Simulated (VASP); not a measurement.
A run of VASP 6.6.1 is set up as follows.

File INCAR:

```
PREC = Accurate
ENCUT = 520
EDIFF = 1E-7
ISMEAR = 0
SIGMA = 0.1
LREAL = False
LASPH = True
NELM = 100
ALGO = Fast
ISIF = 2
LWAVE = False
LCHARG = False
GGA = PE
NBANDS = 104
```

Contents of KPOINTS:

```
regular mesh
0
Gamma
  2 2 6
```

File POSCAR:

```
V2Ga5
1.0
    8.9045550000      0.0000000000      0.0000000000
    0.0000000000      8.9045550000      0.0000000000
    0.0000000000      0.0000000000      2.6570690000
V Ga
4 10
Direct
    0.6794850000      0.1794850000      0.5000000000
    0.8205150000      0.6794850000      0.5000000000
    0.1794850000      0.3205150000      0.5000000000
    0.3205150000      0.8205150000      0.5000000000
    0.5616390000      0.7068640000      0.0000000000
    0.7068640000      0.4383610000      0.0000000000
    0.7931360000      0.9383610000      0.0000000000
    0.2068640000      0.0616390000      0.0000000000
    0.0616390000      0.7931360000      0.0000000000
    0.9383610000      0.2068640000      0.0000000000
    0.4383610000      0.2931360000      0.0000000000
    0.2931360000      0.5616390000      0.0000000000
    0.5000000000      0.0000000000      0.0000000000
    0.0000000000      0.5000000000      0.0000000000
```

Potentials or basis: VASP PAW PBE potentials, release 64 (V_sv, Ga_d).

Launch:

```console
$ cat potpaw_PBE.64/V_sv/POTCAR potpaw_PBE.64/Ga_d/POTCAR > POTCAR
$ mpirun -np 1 vasp_std > vasp.out
```

**Question.** What does it give for the pressure?

**Answer.** 3.6 GPa.

**Question.** What does it give for the largest force?

**Answer.** 0.057 eV/Å.

Forces on the atoms (eV/Å):
```
V    0.035  0.035  0.000
V   -0.035  0.035  0.000
V    0.035 -0.035  0.000
V   -0.035 -0.035  0.000
Ga  -0.017 -0.055  0.000
Ga  -0.055  0.017  0.000
Ga   0.055  0.017  0.000
Ga  -0.055 -0.017  0.000
Ga  -0.017  0.055  0.000
Ga   0.017 -0.055  0.000
Ga   0.017  0.055  0.000
Ga   0.055 -0.017  0.000
Ga   0.000  0.000  0.000
Ga   0.000  0.000  0.000
```

Caveat: the k mesh is coarse (spacing up to 0.39 Å⁻¹), so the values aren't converged.

Time and hardware: the PBE single point behind this (14 atoms in its input) took 9.7 min of wall time on one MPI rank of Intel Xeon Platinum 8259CL (Skylake/Cascade Lake). The host was shared, so the time is rough.
